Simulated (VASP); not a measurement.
# TlBi2 (P6/mmm) in VASP: further runs

The runs below take TlBi2 through band structure, with PBEsol, RPBE, revPBE, BLYP.

Program: VASP 6.6.1. These are calculated values, not measurements. Logs are shortened: lines on timing, memory, paths and dates and some standing lists are left out, and cuts for length are marked.

## Step 1: The structure

The structure is hexagonal, space group P6/mmm (No. 191). The conventional cell has a = 5.709 Å, b = 5.709 Å, c = 3.394 Å, α = 90.00°, β = 90.00°, γ = 120.00°. Around Bi (site symmetry -6m2) lie 5 Bi at 3.30 to 3.39 Å and 6 Tl at 3.71 Å. Around Tl (site symmetry 6/mmm) lie 2 Tl at 3.39 Å and 12 Bi at 3.71 Å.

The cell is a database's computed one.

## Step 2: Band structure, PBEsol, spin-orbit coupling, no magnetisation

File POSCAR:

```
TlBi2
1.0
    5.7086645028      0.0000000000      0.0000000000
   -2.8543322514      4.9438484811      0.0000000000
    0.0000000000      0.0000000000      3.3937555800
Bi Tl
2 1
Direct
    0.3333333333      0.6666666667      0.5000000000
    0.6666666667      0.3333333333      0.5000000000
    0.0000000000      0.0000000000      0.0000000000
```

File INCAR.step1:

```
  ALGO = Fast
  EDIFF = 1E-6
  ENCUT = 520
  GGA = PS
  GGA_COMPAT = False
  ISIF = 2
  ISMEAR = -1
  LASPH = True
  LCHARG = True
  LNONCOLLINEAR = True
  LORBIT = 11
  LREAL = False
  LSORBIT = True
  LWAVE = False
  MAGMOM = 0 0 0 0 0 0 0 0 0
  NBANDS = 56
  NELM = 60
  PREC = Accurate
  SIGMA = 0.05
```

File KPOINTS.step1:

```
k-points
0
Gamma
  5 5 6
```

File INCAR.step2:

```
  ALGO = Fast
  EDIFF = 1E-6
  ENCUT = 520
  GGA = PS
  GGA_COMPAT = False
  ICHARG = 11
  ISIF = 2
  ISMEAR = 0
  LASPH = True
  LCHARG = False
  LNONCOLLINEAR = True
  LORBIT = 11
  LREAL = False
  LSORBIT = True
  LWAVE = False
  MAGMOM = 0 0 0 0 0 0 0 0 0
  NBANDS = 56
  NELM = 60
  PREC = Accurate
  SIGMA = 0.05
```

File KPOINTS.step2:

```
path GMKGALHA,LM,KH
20
line-mode
reciprocal
 0.0000000000  0.0000000000  0.0000000000  G
 0.5000000000  0.0000000000  0.0000000000  M

 0.5000000000  0.0000000000  0.0000000000  M
 0.3333333333  0.3333333333  0.0000000000  K

 0.3333333333  0.3333333333  0.0000000000  K
 0.0000000000  0.0000000000  0.0000000000  G

 0.0000000000  0.0000000000  0.0000000000  G
 0.0000000000  0.0000000000  0.5000000000  A

 0.0000000000  0.0000000000  0.5000000000  A
 0.5000000000  0.0000000000  0.5000000000  L

 0.5000000000  0.0000000000  0.5000000000  L
 0.3333333333  0.3333333333  0.5000000000  H

 0.3333333333  0.3333333333  0.5000000000  H
 0.0000000000  0.0000000000  0.5000000000  A

 0.5000000000  0.0000000000  0.5000000000  L
 0.5000000000  0.0000000000  0.0000000000  M

 0.3333333333  0.3333333333  0.0000000000  K
 0.3333333333  0.3333333333  0.5000000000  H
```

Potentials or basis: VASP PAW PBE potentials, release 64 (Bi_d, Tl_d).

Run with:

```sh
cat potpaw_PBE.64/Bi_d/POTCAR potpaw_PBE.64/Tl_d/POTCAR > POTCAR
cp INCAR.step1 INCAR
cp KPOINTS.step1 KPOINTS
mpirun -np 1 vasp_ncl > vasp.out
cp INCAR.step2 INCAR
cp KPOINTS.step2 KPOINTS
mpirun -np 1 vasp_ncl > vasp.out
```

OUTCAR:

```text
EDIFF = 1E-6
   ENCUT = 520
   GGA = PS
   ICHARG = 11
   ISIF = 2
   ISMEAR = 0
   LASPH = True
   LNONCOLLINEAR = True
   LORBIT = 11
   LREAL = False
   LSORBIT = True
   NELM = 60
   PREC = Accurate

 ion  position               nearest neighbor table
   1  0.333  0.667  0.500-   2 3.30   2 3.30   2 3.30   3 3.71   3 3.71   3 3.71   3 3.71   3 3.71
                             3 3.71
   2  0.667  0.333  0.500-   1 3.30   1 3.30   1 3.30   3 3.71   3 3.71   3 3.71   3 3.71   3 3.71
                             3 3.71
   3  0.000  0.000  0.000-   1 3.71   2 3.71   1 3.71   2 3.71   1 3.71   1 3.71   2 3.71   2 3.71
                             2 3.71   2 3.71   1 3.71   1 3.71

  LATTYP: Found a hexagonal cell.
 ALAT       =     5.7086645028
 C/A-ratio  =     0.5944920355

  Lattice vectors:

 A1 = (   5.7086645028,   0.0000000000,   0.0000000000)
 A2 = (  -2.8543322514,   4.9438484811,   0.0000000000)
 A3 = (   0.0000000000,   0.0000000000,   3.3937555800)

Analysis of symmetry for initial positions (statically):
=====================================================================
 Subroutine PRICEL returns:
 Original cell was already a primitive cell.

 Routine SETGRP: Setting up the symmetry group for a
 hexagonal supercell.

 Subroutine GETGRP returns: Found 24 space group operations
 (whereof 24 operations were pure point group operations)
 out of a pool of 24 trial point group operations.

The static configuration has the point symmetry D_6h.

Analysis of symmetry for dynamics (positions and initial velocities):
=====================================================================
 Subroutine PRICEL returns:
 Original cell was already a primitive cell.

 Routine SETGRP: Setting up the symmetry group for a
 hexagonal supercell.

 Subroutine GETGRP returns: Found 24 space group operations
 (whereof 24 operations were pure point group operations)
 out of a pool of 24 trial point group operations.

The dynamic configuration has the point symmetry D_6h.

Analysis of structural, dynamic, and magnetic symmetry:
=====================================================================
 Subroutine PRICEL returns:
 Original cell was already a primitive cell.
[... 1559 lines left out ...]
  -------------------------------------------------------------------------------------
  Total       -2.1852116     -2.1852116     -9.7682101      0.0000000      0.0000000      0.0000000
  in kB      -36.5530693    -36.5530693   -163.3974747      0.0000000      0.0000000      0.0000000
  external PRESSURE =     -78.8345378 kB  Pullay stress =       0.0000000 kB

 VOLUME and BASIS-vectors are now :
 -----------------------------------------------------------------------------
  energy-cutoff  :      520.00
  volume of cell :       95.78
      direct lattice vectors                 reciprocal lattice vectors
     5.708664503  0.000000000  0.000000000     0.175172319  0.101135786  0.000000000
    -2.854332251  4.943848481  0.000000000     0.000000000  0.202271571  0.000000000
     0.000000000  0.000000000  3.393755580     0.000000000  0.000000000  0.294658816

 POSITION                                       TOTAL-FORCE (eV/Angst)
 -----------------------------------------------------------------------------------
     -0.00000      3.29590      1.69688         0.000000     -0.000000      0.000000
      2.85433      1.64795      1.69688        -0.000000      0.000000     -0.000000
      0.00000      0.00000      0.00000        -0.000000      0.000000      0.000000
 -----------------------------------------------------------------------------------
    total drift:                                0.000000      0.000000     -0.000000

  FREE ENERGIE OF THE ION-ELECTRON SYSTEM (eV)
  ---------------------------------------------------
  free  energy   TOTEN  =       -14.1304254699 eV

  energy  without entropy=      -14.1290222950  energy(sigma->0) =      -14.12972388

 Spin-Orbit-Coupling matrix elements

 Ion:    1  E_soc:     -1.6181425
 l=   1
     0.0000000    -0.1974536    -0.2166104
    -0.1974536     0.0000000    -0.1974536
    -0.2166104    -0.1974536     0.0000000
 l=   2
     0.0000000    -0.0131165     0.0000000    -0.0131165    -0.0529158
    -0.0131165     0.0000000    -0.0394805    -0.0132108    -0.0131165
     0.0000000    -0.0394805     0.0000000    -0.0394805     0.0000000
    -0.0131165    -0.0132108    -0.0394805     0.0000000    -0.0131165
    -0.0529158    -0.0131165     0.0000000    -0.0131165     0.0000000
 l=   3
     0.0000000     0.0000000     0.0000000     0.0000000     0.0000000     0.0000000     0.0000000
     0.0000000     0.0000000     0.0000000     0.0000000     0.0000000     0.0000000     0.0000000
     0.0000000     0.0000000     0.0000000     0.0000000     0.0000000     0.0000000     0.0000000
     0.0000000     0.0000000     0.0000000     0.0000000     0.0000000     0.0000000     0.0000000
[... 29 lines left out ...]
 l=   2
     0.0000000    -0.0100762     0.0000000    -0.0100762    -0.0404454
    -0.0100762     0.0000000    -0.0300889    -0.0098384    -0.0100762
     0.0000000    -0.0300889     0.0000000    -0.0300889     0.0000000
    -0.0100762    -0.0098384    -0.0300889     0.0000000    -0.0100762
    -0.0404454    -0.0100762     0.0000000    -0.0100762     0.0000000
 l=   3
     0.0000000     0.0000000     0.0000000     0.0000000     0.0000000     0.0000000     0.0000000
     0.0000000     0.0000000     0.0000000     0.0000000     0.0000000     0.0000000     0.0000000
     0.0000000     0.0000000     0.0000000     0.0000000     0.0000000     0.0000000     0.0000000
     0.0000000     0.0000000     0.0000000     0.0000000     0.0000000     0.0000000     0.0000000
     0.0000000     0.0000000     0.0000000     0.0000000     0.0000000     0.0000000     0.0000000
     0.0000000     0.0000000     0.0000000     0.0000000     0.0000000     0.0000000     0.0000000
     0.0000000     0.0000000     0.0000000     0.0000000     0.0000000     0.0000000     0.0000000

 total charge

# of ion       s       p       d       tot
------------------------------------------
    1        1.527   1.266   9.909  12.703
    2        1.527   1.266   9.909  12.703
    3        1.250   0.367   9.643  11.259
--------------------------------------------------
tot          4.304   2.899  29.461  36.665

 magnetization (x)

# of ion       s       p       d       tot
------------------------------------------
    1       -0.000  -0.000   0.000  -0.000
    2       -0.000   0.000  -0.000  -0.000
    3        0.000   0.000  -0.000   0.000
--------------------------------------------------
tot         -0.000   0.000  -0.000  -0.000

 magnetization (y)

# of ion       s       p       d       tot
------------------------------------------
    1        0.000   0.000   0.000   0.000
    2        0.000   0.000   0.000   0.000
    3        0.000  -0.000  -0.000   0.000
--------------------------------------------------
tot          0.000  -0.000  -0.000   0.000

 magnetization (z)

# of ion       s       p       d       tot
------------------------------------------
    1        0.000   0.000   0.000   0.000
    2        0.000   0.000   0.000   0.000
    3        0.000   0.000   0.000   0.000
--------------------------------------------------
tot          0.000   0.000   0.000   0.000
```

OSZICAR.step1:

```text
N       E                     dE             d eps       ncg     rms          rms(c)
DAV:   1     0.492397938146E+03    0.49240E+03   -0.21639E+04  2240   0.178E+03
DAV:   2     0.501290049737E+02   -0.44227E+03   -0.43082E+03  2248   0.527E+02
DAV:   3    -0.981779865060E+01   -0.59947E+02   -0.58153E+02  2552   0.195E+02
DAV:   4    -0.131311117967E+02   -0.33133E+01   -0.32802E+01  2560   0.444E+01
DAV:   5    -0.132939976382E+02   -0.16289E+00   -0.16283E+00  3120   0.982E+00    0.259E+00
RMM:   6    -0.132636384694E+02    0.30359E-01   -0.81994E-02  2520   0.200E+00    0.176E+00
RMM:   7    -0.132596985116E+02    0.39400E-02   -0.34991E-02  2786   0.134E+00    0.963E-01
RMM:   8    -0.132601473727E+02   -0.44886E-03   -0.95605E-03  3639   0.675E-01    0.326E-01
RMM:   9    -0.132599583993E+02    0.18897E-03   -0.18487E-03  3048   0.297E-01    0.261E-02
RMM:  10    -0.132599854879E+02   -0.27089E-04   -0.45868E-04  3551   0.153E-01    0.175E-02
RMM:  11    -0.132599876921E+02   -0.22042E-05   -0.83667E-05  3650   0.667E-02    0.755E-03
RMM:  12    -0.132599866397E+02    0.10524E-05   -0.15600E-05  3462   0.311E-02    0.357E-03
RMM:  13    -0.132599871191E+02   -0.47940E-06   -0.46340E-06  2463   0.170E-02
   1 F= -.13259987E+02 E0= -.13251739E+02  d E =-.164960E-01  mag=    -0.0000    -0.0000     0.0000
```

Run time: 26 min. Hardware: 1 thread of Intel Xeon Platinum 8488C (Sapphire Rapids), shared host; peak memory 1.3 GiB.

Caveat: the log is that of the step along the path at fixed density, whose energy, stress, charges and moments have no meaning; the PAW data sets were made with another functional, which shifts forces and pressure a little.

## Step 3: Band structure, RPBE

POSCAR is that of step 2.

File INCAR.step1:

```
SYSTEM = TlBi2
  PREC = Accurate
  ENCUT = 520
  EDIFF = 1E-7
  ISMEAR = -1
  SIGMA = 0.05
  LREAL = .FALSE.
  LASPH = .TRUE.
  NELM = 60
  ALGO = Fast
  ISIF = 2
  LWAVE = .FALSE.
  LCHARG = .TRUE.
  GGA = RP
  NBANDS = 28
```

File KPOINTS.step1:

```
Automatic mesh
0
G
  6 6 8
  0 0 0
```

File INCAR.step2:

```
SYSTEM = TlBi2
  PREC = Accurate
  ENCUT = 520
  EDIFF = 1E-7
  ISMEAR = 0
  SIGMA = 0.05
  LREAL = .FALSE.
  LASPH = .TRUE.
  NELM = 60
  ALGO = Fast
  ISIF = 2
  LWAVE = .FALSE.
  LCHARG = .FALSE.
  GGA = RP
  NBANDS = 28
  ICHARG = 11
```

KPOINTS.step2 is that of step 2.

Potentials or basis: VASP PAW PBE potentials, release 64 (Bi_d, Tl_d).

Run with:

```sh
cat potpaw_PBE.64/Bi_d/POTCAR potpaw_PBE.64/Tl_d/POTCAR > POTCAR
cp INCAR.step1 INCAR
cp KPOINTS.step1 KPOINTS
mpirun -np 1 vasp_std > vasp.out
cp INCAR.step2 INCAR
cp KPOINTS.step2 KPOINTS
mpirun -np 1 vasp_std > vasp.out
```

Wall time 6.4 min (1 thread of Intel Xeon Platinum 8488C (Sapphire Rapids), shared host); peak memory 0.53 GiB.

Results (log left out):

```
Band gap along the path : none (metal or under the smearing width)
```

Levels at the corners of the path, in eV from the Fermi level:
```
point  band 19  band 20  band 21  band 22  band 23  band 24  band 25  band 26
    Γ    -3.28    -3.28    -1.97    -1.97     2.10     5.23     6.37     6.41
    M    -4.54    -0.64    -0.17     1.73     2.82     3.17     3.27     3.89
    M    -4.54    -0.64    -0.17     1.73     2.82     3.17     3.27     3.89
    K    -2.20    -1.97    -1.97     2.83     3.57     3.57     4.10     4.10
    K    -2.20    -1.97    -1.97     2.83     3.57     3.57     4.10     4.10
    Γ    -3.28    -3.28    -1.97    -1.97     2.10     5.23     6.37     6.41
    Γ    -3.28    -3.28    -1.97    -1.97     2.10     5.23     6.37     6.41
    A    -2.17    -1.87    -1.83    -1.83    -0.40     1.32     1.33     1.95
    A    -2.17    -1.87    -1.83    -1.83    -0.40     1.32     1.33     1.95
    L    -4.26    -2.72    -2.58    -2.35     1.19     2.17     2.18     3.23
    L    -4.26    -2.72    -2.58    -2.35     1.19     2.17     2.18     3.23
    H    -3.77    -3.75    -3.75     0.40     0.40     1.17     3.10     3.10
    H    -3.77    -3.75    -3.75     0.40     0.40     1.17     3.10     3.10
    A    -2.17    -1.87    -1.83    -1.83    -0.40     1.32     1.33     1.95
    L    -4.26    -2.72    -2.58    -2.35     1.19     2.17     2.18     3.23
    M    -4.54    -0.64    -0.17     1.73     2.82     3.17     3.27     3.89
    K    -2.20    -1.97    -1.97     2.83     3.57     3.57     4.10     4.10
    H    -3.77    -3.75    -3.75     0.40     0.40     1.17     3.10     3.10
```

Caveat: the log is that of the step along the path at fixed density, whose energy, stress, charges and moments have no meaning; the PAW data sets were made with another functional, which shifts forces and pressure a little; spin-orbit coupling is left out, which moves the levels of the heavy elements.

## Step 4: Band structure, revPBE

POSCAR is that of step 3.

File INCAR.step1:

```
SYSTEM = TlBi2
ALGO = Normal
EDIFF = 1E-6
ENCUT = 520
GGA = RE
ISIF = 2
ISMEAR = -1
LASPH = .True.
LCHARG = .True.
LREAL = .False.
LWAVE = .False.
NELM = 100
PREC = Accurate
SIGMA = 0.05
```

File KPOINTS.step1:

```
k-points
0
Gamma
  6 6 8
  0 0 0
```

File INCAR.step2:

```
SYSTEM = TlBi2
ALGO = Normal
EDIFF = 1E-6
ENCUT = 520
GGA = RE
ICHARG = 11
ISIF = 2
ISMEAR = 0
LASPH = .True.
LCHARG = .False.
LREAL = .False.
LWAVE = .False.
NELM = 100
PREC = Accurate
SIGMA = 0.05
```

KPOINTS.step2 is that of step 3.

Run with:

```sh
cat potpaw_PBE.64/Bi_d/POTCAR potpaw_PBE.64/Tl_d/POTCAR > POTCAR
cp INCAR.step1 INCAR
cp KPOINTS.step1 KPOINTS
mpirun -np 1 vasp_std > vasp.out
cp INCAR.step2 INCAR
cp KPOINTS.step2 KPOINTS
mpirun -np 1 vasp_std > vasp.out
```

Run time: 3.6 min. Hardware: 1 thread of Intel Xeon Platinum 8488C (Sapphire Rapids), shared host; peak memory 0.5 GiB.

Results (log left out):

```yaml
Band_gap_along_the_path: none (metal or under the smearing width)
```

Levels at the corners of the path, in eV from the Fermi level:
| point | band 20 | band 21 | band 22 | band 23 | band 24 | band 25 |
| --- | --- | --- | --- | --- | --- | --- |
| Γ | -3.27 | -1.97 | -1.97 | 2.10 | 5.22 | 6.38 |
| M | -0.64 | -0.17 | 1.73 | 2.82 | 3.17 | 3.27 |
| M | -0.64 | -0.17 | 1.73 | 2.82 | 3.17 | 3.27 |
| K | -1.97 | -1.97 | 2.83 | 3.57 | 3.57 | 4.09 |
| K | -1.97 | -1.97 | 2.83 | 3.57 | 3.57 | 4.09 |
| Γ | -3.27 | -1.97 | -1.97 | 2.10 | 5.22 | 6.39 |
| Γ | -3.27 | -1.97 | -1.97 | 2.10 | 5.22 | 6.40 |
| A | -1.87 | -1.83 | -1.83 | -0.40 | 1.33 | 1.33 |
| A | -1.87 | -1.83 | -1.83 | -0.40 | 1.33 | 1.33 |
| L | -2.72 | -2.57 | -2.35 | 1.19 | 2.17 | 2.18 |
| L | -2.72 | -2.57 | -2.35 | 1.19 | 2.17 | 2.18 |
| H | -3.75 | -3.75 | 0.40 | 0.40 | 1.17 | 3.10 |
| H | -3.75 | -3.75 | 0.40 | 0.40 | 1.17 | 3.10 |
| A | -1.87 | -1.83 | -1.83 | -0.40 | 1.33 | 1.33 |
| L | -2.72 | -2.57 | -2.35 | 1.19 | 2.17 | 2.18 |
| M | -0.64 | -0.17 | 1.73 | 2.82 | 3.17 | 3.27 |
| K | -1.97 | -1.97 | 2.83 | 3.57 | 3.57 | 4.09 |
| H | -3.75 | -3.75 | 0.40 | 0.40 | 1.17 | 3.10 |

Caveat: the log is that of the step along the path at fixed density, whose energy, stress, charges and moments have no meaning; the PAW data sets were made with another functional, which shifts forces and pressure a little; spin-orbit coupling is left out, which moves the levels of the heavy elements.

## Step 5: Band structure, BLYP

POSCAR is that of step 4.

File INCAR.step1:

```
PREC     = Accurate       # precision mode
ENCUT    = 520            # plane-wave cutoff, eV
EDIFF    = 1E-7           # SCF threshold, eV
ISMEAR   = -1             # smearing method
SIGMA    = 0.05           # smearing width, eV
LREAL    = False          # projectors in reciprocal space
LASPH    = True           # aspherical terms in the spheres
NELM     = 80             # most SCF steps
ALGO     = Normal         # electronic algorithm
ISIF     = 2              # what is computed and relaxed
LWAVE    = False          # write WAVECAR
LCHARG   = True           # write CHGCAR
GGA      = B5             # functional
ALDAX    = 1.0          
AGGAX    = 1.0          
AGGAC    = 1.0          
ALDAC    = 0.0          
NBANDS   = 28             # bands
```

File KPOINTS.step1:

```
Automatic mesh
0
Gamma
  6 6 8
```

File INCAR.step2:

```
PREC     = Accurate       # precision mode
ENCUT    = 520            # plane-wave cutoff, eV
EDIFF    = 1E-7           # SCF threshold, eV
ISMEAR   = 0              # smearing method
SIGMA    = 0.05           # smearing width, eV
LREAL    = False          # projectors in reciprocal space
LASPH    = True           # aspherical terms in the spheres
NELM     = 80             # most SCF steps
ALGO     = Normal         # electronic algorithm
ISIF     = 2              # what is computed and relaxed
LWAVE    = False          # write WAVECAR
LCHARG   = False          # write CHGCAR
GGA      = B5             # functional
ALDAX    = 1.0          
AGGAX    = 1.0          
AGGAC    = 1.0          
ALDAC    = 0.0          
NBANDS   = 28             # bands
ICHARG   = 11             # starting density
```

KPOINTS.step2 is that of step 4.

Run with:

```sh
cat potpaw_PBE.64/Bi_d/POTCAR potpaw_PBE.64/Tl_d/POTCAR > POTCAR
cp INCAR.step1 INCAR
cp KPOINTS.step1 KPOINTS
mpirun -np 1 vasp_std > vasp.out
cp INCAR.step2 INCAR
cp KPOINTS.step2 KPOINTS
mpirun -np 1 vasp_std > vasp.out
```

Wall time 4.9 min (1 thread of Intel Xeon Platinum 8488C (Sapphire Rapids), shared host); peak memory 0.52 GiB.

It converged, with:

- Band gap along the path: none (metal or under the smearing width)

Levels at the corners of the path, in eV from the Fermi level:
```
point  band 19  band 20  band 21  band 22  band 23  band 24  band 25  band 26
    Γ    -3.20    -3.20    -1.90    -1.90     2.03     5.05     6.21     6.21
    M    -4.46    -0.69    -0.16     1.72     2.85     3.08     3.18     3.77
    M    -4.46    -0.69    -0.16     1.72     2.85     3.08     3.18     3.77
    K    -2.23    -1.93    -1.93     2.74     3.47     3.47     3.98     3.98
    K    -2.23    -1.93    -1.93     2.74     3.47     3.47     3.98     3.98
    Γ    -3.20    -3.20    -1.90    -1.90     2.03     5.05     6.21     6.21
    Γ    -3.20    -3.20    -1.90    -1.90     2.03     5.05     6.21     6.21
    A    -2.29    -1.89    -1.84    -1.84    -0.40     1.37     1.37     1.96
    A    -2.29    -1.89    -1.84    -1.84    -0.40     1.37     1.37     1.96
    L    -4.18    -2.68    -2.58    -2.33     1.30     2.08     2.11     3.16
    L    -4.18    -2.68    -2.58    -2.33     1.30     2.08     2.11     3.16
    H    -3.72    -3.68    -3.68     0.39     0.39     1.12     3.08     3.08
    H    -3.72    -3.68    -3.68     0.39     0.39     1.12     3.08     3.08
    A    -2.29    -1.89    -1.84    -1.84    -0.40     1.37     1.37     1.96
    L    -4.18    -2.68    -2.58    -2.33     1.30     2.08     2.11     3.16
    M    -4.46    -0.69    -0.16     1.72     2.85     3.08     3.18     3.77
    K    -2.23    -1.93    -1.93     2.74     3.47     3.47     3.98     3.98
    H    -3.72    -3.68    -3.68     0.39     0.39     1.12     3.08     3.08
```

Caveat: the log is that of the step along the path at fixed density, whose energy, stress, charges and moments have no meaning; the PAW data sets were made with another functional, which shifts forces and pressure a little; spin-orbit coupling is left out, which moves the levels of the heavy elements.
